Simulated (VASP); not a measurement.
# BiSb (R3m) in VASP: notebook, part 2 of 3

VASP 6.6.1.

### 5 Single point, PBEsol

This run uses another cell than the first one, of 34.13 Å³/atom.

INCAR reads:

```
PREC     = Accurate       # precision mode
ENCUT    = 500            # plane-wave cutoff, eV
EDIFF    = 1E-6           # SCF threshold, eV
ISMEAR   = 0              # smearing method
SIGMA    = 0.05           # smearing width, eV
LREAL    = F              # projectors in reciprocal space
LASPH    = T              # aspherical terms in the spheres
NELM     = 120            # most SCF steps
ALGO     = Normal         # electronic algorithm
ISIF     = 2              # what is computed and relaxed
LWAVE    = F              # write WAVECAR
LCHARG   = F              # write CHGCAR
GGA      = PS             # functional
NBANDS   = 17             # bands
GGA_COMPAT= F
```

KPOINTS reads:

```
regular mesh
0
Gamma
  6 6 6
```

POSCAR reads:

```
BiSb
1.0
    2.2262960000      1.2853520000      3.9751500000
   -2.2262960000      1.2853520000      3.9751500000
    0.0000000000     -2.5707050000      3.9751500000
Sb Bi
1 1
Direct
    0.7680310000      0.7680310000      0.7680310000
    0.2319670000      0.2319670000      0.2319670000
```

Potentials or basis: VASP PAW PBE potentials, release 64 (Sb, Bi_d).

Started as:

```
> cat potpaw_PBE.64/Sb/POTCAR potpaw_PBE.64/Bi_d/POTCAR > POTCAR
> mpirun -np 1 vasp_std > vasp.out
```

OUTCAR:

```text
PREC = Accurate
   ENCUT = 500
   EDIFF = 1E-6
   ISMEAR = 0
   LREAL = F
   LASPH = T
   NELM = 120
   ISIF = 2
   GGA = PS

 ion  position               nearest neighbor table
   1  0.768  0.768  0.768-   2 3.01   2 3.01   2 3.01   2 3.53   2 3.53   2 3.53
   2  0.232  0.232  0.232-   1 3.01   1 3.01   1 3.01   1 3.53   1 3.53   1 3.53

  LATTYP: Found a trigonal (rhomboedric) cell.
 ALAT       =     4.7339561855
 COS(alpha) =     0.5576690383

  Lattice vectors:

 A1 = (   2.2262960000,   1.2853520000,   3.9751500000)
 A2 = (  -2.2262960000,   1.2853520000,   3.9751500000)
 A3 = (   0.0000000000,  -2.5707050000,   3.9751500000)

Analysis of symmetry for initial positions (statically):
=====================================================================
 Subroutine PRICEL returns:
 Original cell was already a primitive cell.

 Routine SETGRP: Setting up the symmetry group for a
 trigonal (rhombohedral) supercell.

 Subroutine GETGRP returns: Found  6 space group operations
 (whereof  6 operations were pure point group operations)
 out of a pool of 12 trial point group operations.

The static configuration has the point symmetry C_3v.

Analysis of symmetry for dynamics (positions and initial velocities):
=====================================================================
 Subroutine PRICEL returns:
 Original cell was already a primitive cell.

 Routine SETGRP: Setting up the symmetry group for a
 trigonal (rhombohedral) supercell.

 Subroutine GETGRP returns: Found  6 space group operations
 (whereof  6 operations were pure point group operations)
 out of a pool of 12 trial point group operations.

The dynamic configuration has the point symmetry C_3v.

 Subroutine INISYM returns: Found  6 space group operations
 (whereof  6 operations are pure point group operations),
 and found     1 'primitive' translations

[... 109 lines left out ...]
   ISMEAR =     0;   SIGMA  =   0.05  broadening in eV -4-tet -1-fermi 0-gaus
   EFERMI_NEDOS =   21; number of points for ismear=-14 and -15
   IALGO  =     38    algorithm
   IMIX   =      4    mixing-type and parameters
     AMIX     =   0.40;   BMIX     =  1.00
     AMIX_MAG =   1.60;   BMIX_MAG =  1.00
  volume/ion in A,a.u.               =      34.13       230.29
  Fermi-wavevector in a.u.,A,eV,Ry     =   1.087380  2.054851 16.087479  1.182396
  Thomas-Fermi vector in A             =   2.223539
   LORBIT       =      0    0 simple, 1 ext, 2 COOP (PROOUT), +10 PAW based schemes
   GGA     = PS    functional components
   LHFCALC =     F    Hartree Fock is set to
   AEXX    =    0.0000 exact exchange contribution
   IVDW    =     0    specifies the selected vdW correction
   LEPSILON=     F    determine dielectric tensor
   LRPA    =     F    only Hartree local field effects (RPA)
 non-spin polarized calculation
 Gauss-broadening in eV      SIGMA  =   0.05
  energy-cutoff  :      500.00
  volume of cell :       68.25
 maximum number of plane-waves:      1755
 NGX is ok and might be reduce to    36
   NGX = 17   NGY = 17   NGZ = 17

 number of electron      19.9999998 magnetization

 Free energy of the ion-electron system (eV)
  ---------------------------------------------------
  ext. energy  EPLUGINS =         0.00000000
  ---------------------------------------------------
  free energy    TOTEN  =        -8.87062938 eV

  energy without entropy =       -8.87033290  energy(sigma->0) =       -8.87048114

 E-fermi :   5.9918     XC(G=0):  -9.4886

 val. band max:        5.9286185504   @ k =   0.3333   0.1667   0.1667
 cond. band min:       6.0429803571   @ k =   0.5000   0.0000   0.0000
 fundamental gap:      0.1143618066
 Fermi energy:         5.9918192333

 k-point     1 :       0.0000    0.0000    0.0000
  band No.  band energies     occupation
      1     -16.7377      2.00000
      2     -16.7377      2.00000
      3     -16.7243      2.00000
      4     -16.7224      2.00000
      5     -16.7224      2.00000
      6      -6.6339      2.00000
[... 457 lines left out ...]
      4     -16.7164      2.00000
      5     -16.7124      2.00000
      6      -4.8017      2.00000
[... 9 lines left out ...]
     16      15.6089      0.00000
     17      16.4881      0.00000

 [... further k-points ...]

------------------------ aborting loop because EDIFF is reached ----------------------------------------

  FORCE on cell =-STRESS in cart. coord.  units (eV):
  Direction    XX          YY          ZZ          XY          YZ          ZX
  --------------------------------------------------------------------------------------
  -------------------------------------------------------------------------------------
  Total       -0.6169949     -0.6169946     -0.7991446      0.0000000      0.0000001      0.0000000
  in kB      -14.4837920    -14.4837861    -18.7597076      0.0000000      0.0000016      0.0000000
  external PRESSURE =     -15.9090952 kB  Pullay stress =       0.0000000 kB

 VOLUME and BASIS-vectors are now :
 -----------------------------------------------------------------------------
  energy-cutoff  :      500.00
  volume of cell :       68.25
      direct lattice vectors                 reciprocal lattice vectors
     2.226296000  1.285352000  3.975150000     0.224588285  0.129666133  0.083854289
    -2.226296000  1.285352000  3.975150000    -0.224588285  0.129666133  0.083854289
     0.000000000 -2.570705000  3.975150000     0.000000000 -0.259332266  0.083854256

 POSITION                                       TOTAL-FORCE (eV/Angst)
 -----------------------------------------------------------------------------------
      0.00000     -0.00000      9.15912         0.000000      0.000000     -0.012366
      0.00000     -0.00000      2.76631         0.000000     -0.000000      0.012366
 -----------------------------------------------------------------------------------
    total drift:                                0.000000      0.000005     -0.000689

  FREE ENERGIE OF THE ION-ELECTRON SYSTEM (eV)
  ---------------------------------------------------
  free  energy   TOTEN  =        -8.8706293794 eV

  energy  without entropy=       -8.8703328990  energy(sigma->0) =       -8.87048114
```

OSZICAR:

```text
N       E                     dE             d eps       ncg     rms          rms(c)
DAV:   1     0.151743373789E+03    0.15174E+03   -0.96932E+03  1088   0.114E+03
DAV:   2     0.238153796886E+01   -0.14936E+03   -0.14571E+03  1187   0.300E+02
DAV:   3    -0.861506929749E+01   -0.10997E+02   -0.10935E+02  1331   0.891E+01
DAV:   4    -0.889710952876E+01   -0.28204E+00   -0.28192E+00  1325   0.160E+01
DAV:   5    -0.890876817511E+01   -0.11659E-01   -0.11658E-01  1582   0.295E+00    0.201E+00
DAV:   6    -0.887504151519E+01    0.33727E-01   -0.95430E-02  1466   0.212E+00    0.114E+00
DAV:   7    -0.887125729561E+01    0.37842E-02   -0.16905E-02  1272   0.795E-01    0.530E-01
DAV:   8    -0.887063422154E+01    0.62307E-03   -0.24992E-03  1419   0.307E-01    0.408E-02
DAV:   9    -0.887062438940E+01    0.98321E-05   -0.22041E-04  1330   0.778E-02    0.180E-02
DAV:  10    -0.887062921966E+01   -0.48303E-05   -0.21974E-05  1378   0.457E-02    0.346E-03
DAV:  11    -0.887062937935E+01   -0.15970E-06   -0.18520E-06  1123   0.794E-03
   1 F= -.88706294E+01 E0= -.88704811E+01  d E =-.296480E-03
```

Wall time 25 s (1 thread of Intel Xeon (Emerald Rapids), shared host); peak memory 0.22 GiB.

What came out:

```
Free energy            : -8.8706 eV
Pressure               : -1.6 GPa
Largest force          : 0.012 eV/Å
Band gap on the k mesh : 0.11 eV (least direct gap 0.38 eV)
```

Forces on the atoms (eV/Å):
```
Sb   0.000  0.000 -0.012
Bi   0.000  0.000  0.012
```

Stress tensor (GPa, compression positive):
```
-1.45  0.00  0.00
 0.00 -1.45  0.00
 0.00  0.00 -1.88
```

Levels at points of the mesh, in eV from the valence-band top:
```
           k point  band 6  band 7  band 8  band 9  band 10  band 11  band 12  band 13  band 14  band 15
(0.00, 0.00, 0.00)  -12.56   -6.07   -1.56   -1.17    -1.17     2.30     2.92     2.92     5.70     5.78
(0.50, 0.00, 0.00)  -10.94   -9.15   -1.49   -1.37    -0.27     0.11     0.57     1.16     7.37     8.20
(0.50, 0.50, 0.00)  -10.85   -8.15   -4.60   -3.02    -2.85     2.15     4.89     5.56     6.61     9.34
(0.50, 0.50, 0.50)  -11.52   -8.73   -0.69   -0.69    -0.61     0.81     0.81     1.24     6.85     8.78
```

Caveat: the PAW data sets were made with another functional, which shifts forces and pressure a little; spin-orbit coupling is left out, which moves the levels of the heavy elements. A k mesh can miss the band edges.

(Part 2 of 3 ends here.)
